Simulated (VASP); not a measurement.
# TeH2O4 (P1) in VASP: notebook, part 2 of 2

VASP 6.6.1.

### Step 3. Single point, PBEsol

This run uses another cell than the first one, of 10.89 Å³/atom.

INCAR

```
SYSTEM = TeH2O4
ALGO = Normal
EDIFF = 1E-6
ENCUT = 520
GGA = PS
ISIF = 2
ISMEAR = -1
LASPH = .True.
LCHARG = .True.
LELF = .True.
LREAL = .False.
LVHAR = .True.
LWAVE = .False.
NBANDS = 45
NELM = 80
PREC = Accurate
SIGMA = 0.05
```

KPOINTS

```
k-points
0
Gamma
  2 2 2
  0 0 0
```

POSCAR

```
TeH2O4
1.0
    6.0632670000     -0.0032440000      0.0075860000
   -0.0027100000      5.0593220000     -0.0108360000
   -2.0283670000     -0.0095340000      4.9686720000
Te H O
2 4 8
Direct
    0.0044020269      0.2421734957      0.4635425317
   -0.0035904316      0.7568848268      0.9792010503
    0.6375735973      0.0591510340      0.4610697440
    0.4167783195      0.1838025819      1.2129659604
    0.3884211023      0.5188276516      0.7820551354
    0.6547743271      0.9905616841      1.0117928107
    0.6782666550      0.1420529231      0.3347159874
    0.3041413148      0.6207548242      0.0117373985
    0.3254476218      0.3504928996      0.5979322232
    0.6948931944      0.9213597191      0.8602122245
    0.1170361333      0.9256723380      0.3246023785
    0.8639422426      0.4365388835      0.1036446901
    0.9131036263      0.5806486496      0.6320934658
    0.0844358158      0.0535912963      0.8141089179
```

Potentials or basis: VASP PAW PBE potentials, release 64 (Te, H, O).

Started as:

```console
$ cat potpaw_PBE.64/Te/POTCAR potpaw_PBE.64/H/POTCAR potpaw_PBE.64/O/POTCAR > POTCAR
$ mpirun -np 1 vasp_std > vasp.out
```

OUTCAR:

```text
SYSTEM = TeH2O4
   EDIFF = 1E-6
   ENCUT = 520
   GGA = PS
   ISIF = 2
   ISMEAR = -1
   LASPH = .True.
   LREAL = .False.
   NELM = 80
   PREC = Accurate

 ion  position               nearest neighbor table
   1  0.004  0.242  0.464-   9 1.88   7 1.90  11 1.99  14 2.00  12 2.05  13 2.10   2 3.56   2 3.67

   2  0.996  0.757  0.979-  10 1.89  11 1.91  14 1.92   8 1.94  13 1.95  12 2.03   1 3.56   1 3.67

   3  0.638  0.059  0.461-   7 0.91
   4  0.417  0.184  0.213-
   5  0.388  0.519  0.782-   9 1.25
   6  0.655  0.991  0.012-  10 1.00
   7  0.678  0.142  0.335-   3 0.91   1 1.90
   8  0.304  0.621  0.012-   2 1.94
   9  0.325  0.350  0.598-   5 1.25   1 1.88
  10  0.695  0.921  0.860-   6 1.00   2 1.89
  11  0.117  0.926  0.325-   2 1.91   1 1.99
  12  0.864  0.437  0.104-   2 2.03   1 2.05
  13  0.913  0.581  0.632-   2 1.95   1 2.10
  14  0.084  0.054  0.814-   2 1.92   1 2.00

  LATTYP: Found a triclinic cell.
 ALAT       =     6.4065376741
 B/A-ratio  =     0.8376998331
 C/A-ratio  =     0.7897142868
 COS(alpha) =     0.0035569565
 COS(beta)  =     0.0039954976
 COS(gamma) =     0.4810977519

  Lattice vectors:

 A1 = (   4.0349000000,  -0.0127780000,   4.9762580000)
 A2 = (  -2.0283670000,  -0.0095340000,   4.9686720000)
 A3 = (   0.0027100000,  -5.0593220000,   0.0108360000)

Analysis of symmetry for initial positions (statically):
=====================================================================
 Subroutine PRICEL returns:
 Original cell was already a primitive cell.

 Routine SETGRP: Setting up the symmetry group for a
 triclinic supercell.

 Subroutine GETGRP returns: Found  1 space group operations
[... 149 lines left out ...]
   GGA     = PS    functional components
   LHFCALC =     F    Hartree Fock is set to
   AEXX    =    0.0000 exact exchange contribution
   IVDW    =     0    specifies the selected vdW correction
   LEPSILON=     F    determine dielectric tensor
   LRPA    =     F    only Hartree local field effects (RPA)
 non-spin polarized calculation
  energy-cutoff  :      520.00
  volume of cell :      152.50
 maximum number of plane-waves:      4120
 NGX is ok and might be reduce to    48
   NGX = 23   NGY = 19   NGZ = 19

 number of electron      64.0000000 magnetization

 Free energy of the ion-electron system (eV)
  ---------------------------------------------------
  ext. energy  EPLUGINS =         0.00000000
  ---------------------------------------------------
  free energy    TOTEN  =       -69.61873956 eV

  energy without entropy =      -69.59440291  energy(sigma->0) =      -69.60657124

 E-fermi :   2.4354     XC(G=0):  -9.6822

 val. band max:        2.3418610750   @ k =   0.5000   0.5000   0.5000
 cond. band min:       2.4636907290   @ k =   0.0000   0.0000   0.0000
 fundamental gap:      0.1218296539
 Fermi energy:         2.4354242419

 k-point     1 :       0.0000    0.0000    0.0000
  band No.  band energies     occupation
      1     -19.7453      2.00000
      2     -18.1697      2.00000
      3     -16.7860      2.00000
      4     -16.0446      2.00000
      5     -15.7092      2.00000
      6     -15.4694      2.00000
[... 365 lines left out ...]
     43      11.6779      0.00000
     44      12.3163      0.00000
 [bands above 44 left out]

------------------------ aborting loop because EDIFF is reached ----------------------------------------

  FORCE on cell =-STRESS in cart. coord.  units (eV):
  Direction    XX          YY          ZZ          XY          YZ          ZX
  --------------------------------------------------------------------------------------
  -------------------------------------------------------------------------------------
  Total        1.0246581     -6.3640165     -4.7130508      6.5397389     -2.0427381      1.7395224
  in kB       10.7654102    -66.8625430    -49.5169295     68.7087425    -21.4617083     18.2760191
  external PRESSURE =     -35.2046874 kB  Pullay stress =       0.0000000 kB

 VOLUME and BASIS-vectors are now :
 -----------------------------------------------------------------------------
  energy-cutoff  :      520.00
  volume of cell :      152.50
      direct lattice vectors                 reciprocal lattice vectors
     6.063267000 -0.003244000  0.007586000     0.164843517  0.000232429  0.067294715
    -0.002710000  5.059322000 -0.010836000     0.000105223  0.197655903  0.000422222
    -2.028367000 -0.009534000  4.968672000    -0.000251448  0.000430706  0.201159199

 POSITION                                       TOTAL-FORCE (eV/Angst)
 -----------------------------------------------------------------------------------
     -0.91420      1.22080      2.30060         2.161960      3.443530      2.591871
      4.05327      3.81676      4.86469         2.313126     -3.250999     -1.507414
      2.93040      0.29280      2.29510        -2.382130     -2.773784      4.237730
      2.09457      0.92653      1.05933         1.901631      0.850803      0.193443
      0.76740      2.61620      3.88310        -1.687172     -1.800991     -1.713823
      3.94347      5.00933      0.05283        -0.016672     -0.304426     -0.418435
      3.43320      0.71330      1.66670        -3.025031      0.929748     -5.173395
      1.81860      3.13950      0.05390         0.118192     -0.269161      1.259024
      0.75950      1.76650      2.96960         1.228125      1.859264      1.320029
      2.46600      4.65100      4.26940        -1.160054     -0.045008     -0.312550
      0.04870      4.67980      1.60370        -0.139163      1.007776      0.606659
      5.02690      2.20480      0.51680         0.752139     -0.079351      1.422745
      4.25270      2.92870      3.14130        -0.683261     -1.074698     -1.529879
     -1.13950      0.26310      4.04510         0.618308      1.507296     -0.976004
 -----------------------------------------------------------------------------------
    total drift:                               -0.000433      0.000028     -0.000523

  FREE ENERGIE OF THE ION-ELECTRON SYSTEM (eV)
  ---------------------------------------------------
  free  energy   TOTEN  =       -69.6187395643 eV

  energy  without entropy=      -69.5944029110  energy(sigma->0) =      -69.60657124
```

OSZICAR:

```text
N       E                     dE             d eps       ncg     rms          rms(c)
DAV:   1     0.381487591973E+03    0.38149E+03   -0.32827E+04   720   0.132E+03
DAV:   2    -0.527908761337E+02   -0.43428E+03   -0.41566E+03   900   0.292E+02
DAV:   3    -0.812841948023E+02   -0.28493E+02   -0.28121E+02   856   0.788E+01
DAV:   4    -0.816521859387E+02   -0.36799E+00   -0.36646E+00   896   0.979E+00
DAV:   5    -0.816585948480E+02   -0.64089E-02   -0.64042E-02   854   0.127E+00    0.306E+01
DAV:   6    -0.699841140206E+02    0.11674E+02   -0.35109E+01   844   0.298E+01    0.203E+01
DAV:   7    -0.698768444613E+02    0.10727E+00   -0.33033E+00   848   0.957E+00    0.913E+00
DAV:   8    -0.697929651907E+02    0.83879E-01   -0.69693E-01  1000   0.739E+00    0.908E+00
DAV:   9    -0.696141664003E+02    0.17880E+00   -0.31949E-01   859   0.357E+00    0.305E+00
DAV:  10    -0.696214001423E+02   -0.72337E-02   -0.79133E-02   843   0.160E+00    0.102E+00
DAV:  11    -0.696190708959E+02    0.23292E-02   -0.89749E-03   928   0.681E-01    0.507E-01
DAV:  12    -0.696186912158E+02    0.37968E-03   -0.20088E-03   880   0.298E-01    0.141E-01
DAV:  13    -0.696187190664E+02   -0.27851E-04   -0.36210E-04   856   0.109E-01    0.769E-02
DAV:  14    -0.696187347256E+02   -0.15659E-04   -0.49451E-05   840   0.495E-02    0.207E-02
DAV:  15    -0.696187388702E+02   -0.41447E-05   -0.10726E-05   872   0.199E-02    0.667E-03
DAV:  16    -0.696187395643E+02   -0.69405E-06   -0.18923E-06   584   0.909E-03
   1 F= -.69618740E+02 E0= -.69606571E+02  d E =-.243367E-01
```

stdout:

```text
POSCAR found type information on POSCAR TeH O
 POSCAR found :  3 types and      14 ions
 scaLAPACK will be used
 -----------------------------------------------------------------------------
|                                                                             |
|                                                                             |
|     You enforced a specific xc type in the INCAR file but a different       |
|     I HOPE YOU KNOW WHAT YOU ARE DOING!                                     |
|                                                                             |
 -----------------------------------------------------------------------------

 LDA part: xc-table for (Slater+PW92), standard interpolation
 POSCAR, INCAR and KPOINTS ok, starting setup
 FFT: planning ... GRIDC
 FFT: planning ... GRID_SOFT
 FFT: planning ... GRID
 WAVECAR not read
 entering main loop
```

Run time: 35 s. Hardware: 1 thread of Intel Xeon 6975P-C (Granite Rapids), shared host; peak memory 0.27 GiB.

What came out:

```yaml
Free_energy: -69.6187 eV
Pressure: -3.5 GPa
Largest_force: 6.065 eV/Å
Band_gap_on_the_k_mesh: 0.12 eV (least direct gap 0.26 eV)
```

Forces on the atoms (eV/Å):
```
Te   2.162  3.444  2.592
Te   2.313 -3.251 -1.507
H   -2.382 -2.774  4.238
H    1.902  0.851  0.193
H   -1.687 -1.801 -1.714
H   -0.017 -0.304 -0.418
O   -3.025  0.930 -5.173
O    0.118 -0.269  1.259
O    1.228  1.859  1.320
O   -1.160 -0.045 -0.313
O   -0.139  1.008  0.607
O    0.752 -0.079  1.423
O   -0.683 -1.075 -1.530
O    0.618  1.507 -0.976
```

Caveat: the k points lie up to 0.63 Å⁻¹ apart; the PAW data sets were made with another functional, which shifts forces and pressure a little; spin-orbit coupling is left out, which moves the levels of the heavy elements.

### Step 4. Single point, PBEsol

INCAR

```
SYSTEM = TeH2O4
  PREC = Accurate
  ENCUT = 520
  EDIFF = 1E-6
  ISMEAR = -1
  SIGMA = 0.05
  LREAL = .False.
  LASPH = .True.
  NELM = 60
  ALGO = Normal
  ISIF = 2
  LWAVE = .False.
  LCHARG = .False.
  GGA = PS
  NBANDS = 45
```

KPOINTS

```
Automatic mesh
0
Gamma
  2 2 2
  0 0 0
```

POSCAR

```
TeH2O4
1.0
    6.0679890000      0.0000000000      0.0000000000
    0.0000000000      5.0698140000      0.0000000000
   -2.0361650000      0.0000000000      4.9700450000
Te H O
2 4 8
Direct
   -0.0041167559      0.2492990867      0.4772793808
    0.0076187482      0.7523747420      0.9685022973
    0.6288523165      0.0915418199      0.4969975121
    0.3485590547      0.5034504224      0.2706816538
    0.3997309510      0.4649874729      0.7602345653
    0.6016165859      0.8840955506      0.9637739699
    0.6736313485      0.1089980816      0.3407816227
    0.3268611779      0.5915996129      0.0978260760
    0.3366650704      0.4030917111      0.5819665617
    0.6791689696      0.9026958385      0.8260086176
    0.1108562390      0.9773336852      0.2964761888
    0.8528782073      0.4913986983      0.1444654928
    0.8874599476      0.5130562975      0.6629115028
    0.1544509486      0.0019724590      0.8010189043
```

Started as:

```console
$ cat potpaw_PBE.64/Te/POTCAR potpaw_PBE.64/H/POTCAR potpaw_PBE.64/O/POTCAR > POTCAR
$ mpirun -np 1 vasp_std > vasp.out
```

It took 33 s on 1 thread of Intel Xeon 6975P-C (Granite Rapids), shared host; peak memory 0.28 GiB.

The run converged. Its results:

| Item | Value |
| --- | --- |
| Free energy | -74.4960 eV |
| Pressure | -7.1 GPa |
| Largest force | 3.872 eV/Å |
| Band gap on the k mesh | 0.83 eV |

Forces on the atoms (eV/Å):
```
Te   1.574  0.415 -1.001
Te  -1.145 -0.344  1.405
H   -0.771 -0.263  0.579
H    0.134 -0.065  0.584
H   -0.178  0.828  2.467
H    1.032  0.164 -0.575
O    1.031  0.107 -0.050
O   -0.802  0.482 -0.672
O   -1.440 -1.605 -3.215
O    0.227 -0.226  0.569
O    0.075  0.076 -0.312
O    1.310 -0.365  0.915
O   -0.017  0.146  0.053
O   -1.028  0.648 -0.745
```

Stress tensor (GPa, compression positive):
```
-10.54  -0.44  -1.83
 -0.44  -7.70   3.16
 -1.83   3.16  -2.92
```

Levels at points of the mesh, in eV from the valence-band top:
| k point | band 29 | band 30 | band 31 | band 32 | band 33 | band 34 | band 35 | band 36 |
| --- | --- | --- | --- | --- | --- | --- | --- | --- |
| (0.00, 0.00, 0.00) | -0.86 | -0.81 | -0.78 | 0.00 | 0.83 | 3.95 | 4.86 | 5.66 |
| (0.50, 0.00, 0.00) | -1.01 | -0.94 | -0.77 | -0.01 | 1.43 | 4.06 | 5.10 | 5.61 |
| (0.00, 0.50, 0.00) | -0.86 | -0.79 | -0.47 | -0.27 | 1.80 | 2.15 | 5.70 | 6.02 |
| (0.50, 0.50, 0.00) | -0.90 | -0.76 | -0.47 | -0.26 | 1.88 | 2.32 | 6.01 | 6.35 |
| (0.00, 0.00, 0.50) | -1.12 | -1.00 | -0.91 | -0.61 | 2.25 | 2.56 | 6.15 | 6.53 |
| (0.50, 0.00, 0.50) | -1.22 | -0.91 | -0.81 | -0.61 | 2.25 | 2.74 | 5.90 | 6.67 |
| (0.00, 0.50, 0.50) | -0.95 | -0.91 | -0.65 | -0.54 | 2.38 | 3.02 | 5.56 | 5.79 |
| (0.50, 0.50, 0.50) | -1.03 | -0.96 | -0.61 | -0.49 | 2.38 | 3.18 | 5.45 | 5.83 |

Caveat: the k points lie up to 0.63 Å⁻¹ apart; the PAW data sets were made with another functional, which shifts forces and pressure a little; spin-orbit coupling is left out, which moves the levels of the heavy elements.

### Step 5. Single point, PBEsol

INCAR

```
SYSTEM = TeH2O4
PREC     = Accurate       ! precision mode
ENCUT    = 520            ! plane-wave cutoff, eV
EDIFF    = 1E-6           ! SCF threshold, eV
ISMEAR   = -1             ! smearing method
SIGMA    = 0.05           ! smearing width, eV
LREAL    = .FALSE.        ! projectors in reciprocal space
LASPH    = .TRUE.         ! aspherical terms in the spheres
NELM     = 80             ! most SCF steps
ALGO     = Normal         ! electronic algorithm
ISIF     = 2              ! what is computed and relaxed
LWAVE    = .FALSE.        ! write WAVECAR
LCHARG   = .FALSE.        ! write CHGCAR
GGA      = PS             ! functional
NBANDS   = 45             ! bands
```

KPOINTS

```
regular mesh
0
G
  2 2 2
  0 0 0
```

POSCAR

```
TeH2O4
1.0
    6.0679890000      0.0000000000      0.0000000000
    0.0000000000      5.0698140000      0.0000000000
   -2.0361650000      0.0000000000      4.9700450000
Te H O
2 4 8
Direct
    0.0052352099      0.2484903785      0.4749453979
    0.0003040920      0.7519605256      0.9796088365
    0.6304639506      0.0191328518      0.3873204367
    0.3722080252      0.5211236546      0.2528548534
    0.3362944967      0.4688732170      0.8231313801
    0.6121069286      0.9625599677      0.9532911674
    0.6833197148      0.1160792092      0.2603799362
    0.3353658491      0.6293327526      0.0938019676
    0.3267841943      0.3796588987      0.6347829849
    0.6733030485      0.8699727446      0.8294492303
    0.1198054629      1.0353437029      0.2624925931
    0.9098631831      0.5037068421      0.1835999473
    0.8813323768      0.4830749215      0.6674386248
    0.0776931384     -0.0190539535      0.7543794875
```

Started as:

```console
$ cat potpaw_PBE.64/Te/POTCAR potpaw_PBE.64/H/POTCAR potpaw_PBE.64/O/POTCAR > POTCAR
$ mpirun -np 1 vasp_std > vasp.out
```

Run time: 35 s. Hardware: 1 thread of Intel Xeon 6975P-C (Granite Rapids), shared host; peak memory 0.27 GiB.

It converged, with:

```
Free energy            : -74.5863 eV
Pressure               : -1.9 GPa
Largest force          : 1.954 eV/Å
Band gap on the k mesh : 1.06 eV
```

Forces on the atoms (eV/Å):
```
Te  -0.177  0.537  0.198
Te  -1.106 -0.165 -0.313
H   -0.300 -0.053 -0.001
H   -0.068 -0.652  1.027
H    0.911 -0.669 -1.594
H    0.412  0.016  0.527
O   -0.192  0.132  1.112
O   -0.417  0.621 -1.242
O   -1.030  0.656  1.485
O    0.613 -0.335 -0.862
O    0.897 -1.417 -0.768
O   -0.229  0.262  0.211
O   -0.373  0.716  0.901
O    1.058  0.352 -0.680
```

Stress tensor (GPa, compression positive):
```
 0.05  0.99 -2.79
 0.99 -1.90 -5.04
-2.79 -5.04 -3.82
```

Levels at points of the mesh, in eV from the valence-band top:
```
           k point  band 28  band 29  band 30  band 31  band 32  band 33  band 34  band 35  band 36  band 37
(0.00, 0.00, 0.00)    -1.22    -1.10    -0.89    -0.56     0.00     1.06     5.06     5.53     6.32     6.52
(0.50, 0.00, 0.00)    -1.24    -1.14    -0.94    -0.73    -0.01     1.53     5.12     5.62     6.33     6.80
(0.00, 0.50, 0.00)    -1.06    -0.86    -0.72    -0.59    -0.42     2.36     2.80     6.43     6.87     7.05
(0.50, 0.50, 0.00)    -1.07    -0.80    -0.60    -0.55    -0.40     2.35     2.84     6.67     7.08     7.18
(0.00, 0.00, 0.50)    -1.08    -0.94    -0.83    -0.75    -0.63     2.63     3.26     7.10     7.27     7.43
(0.50, 0.00, 0.50)    -1.13    -0.89    -0.85    -0.78    -0.61     2.66     3.31     7.05     7.33     7.71
(0.00, 0.50, 0.50)    -1.28    -1.11    -1.04    -0.56    -0.41     3.21     3.84     5.81     6.51     7.67
(0.50, 0.50, 0.50)    -1.45    -1.12    -1.07    -0.58    -0.44     3.21     3.91     5.88     6.65     7.66
```

Caveat: the k points lie up to 0.63 Å⁻¹ apart; the PAW data sets were made with another functional, which shifts forces and pressure a little; spin-orbit coupling is left out, which moves the levels of the heavy elements. A k mesh can miss the band edges.

### Step 6. Overview

| cell | gap on the mesh (eV) | pressure (GPa) | largest force (eV/Å) |
| --- | --- | --- | --- |
| a = 6.065, b = 5.069, c = 5.374 Å, angles 90.1, 112.2, 90.0°, 14 atoms, atomic positions A | 1.41 | -6.1 | 7.24 |
| a = 6.063, b = 5.059, c = 5.367 Å, angles 90.2, 112.1, 90.1°, 14 atoms, atomic positions B | 0.12 | -3.5 | 6.06 |
| a = 6.068, b = 5.070, c = 5.371 Å, angles 90.0, 112.3, 90.0°, 14 atoms, atomic positions C | 0.83 | -7.1 | 3.87 |
| a = 6.068, b = 5.070, c = 5.371 Å, angles 90.0, 112.3, 90.0°, 14 atoms, atomic positions D | 1.06 | -1.9 | 1.95 |

Alike in all rows: task single point; level PBEsol; potentials or basis VASP PAW PBE potentials, release 64 (Te, H, O); no spin polarisation; k mesh 2 × 2 × 2; cutoff (eV) 520; smearing fermi-dirac 0.05 eV.

Caveats: all runs use coarse meshes; the PAW data sets were made with another functional, which shifts forces and pressure a little; spin-orbit coupling is left out, which moves the levels of the heavy elements.

Absolute energies hang on the potentials; compare differences alone.
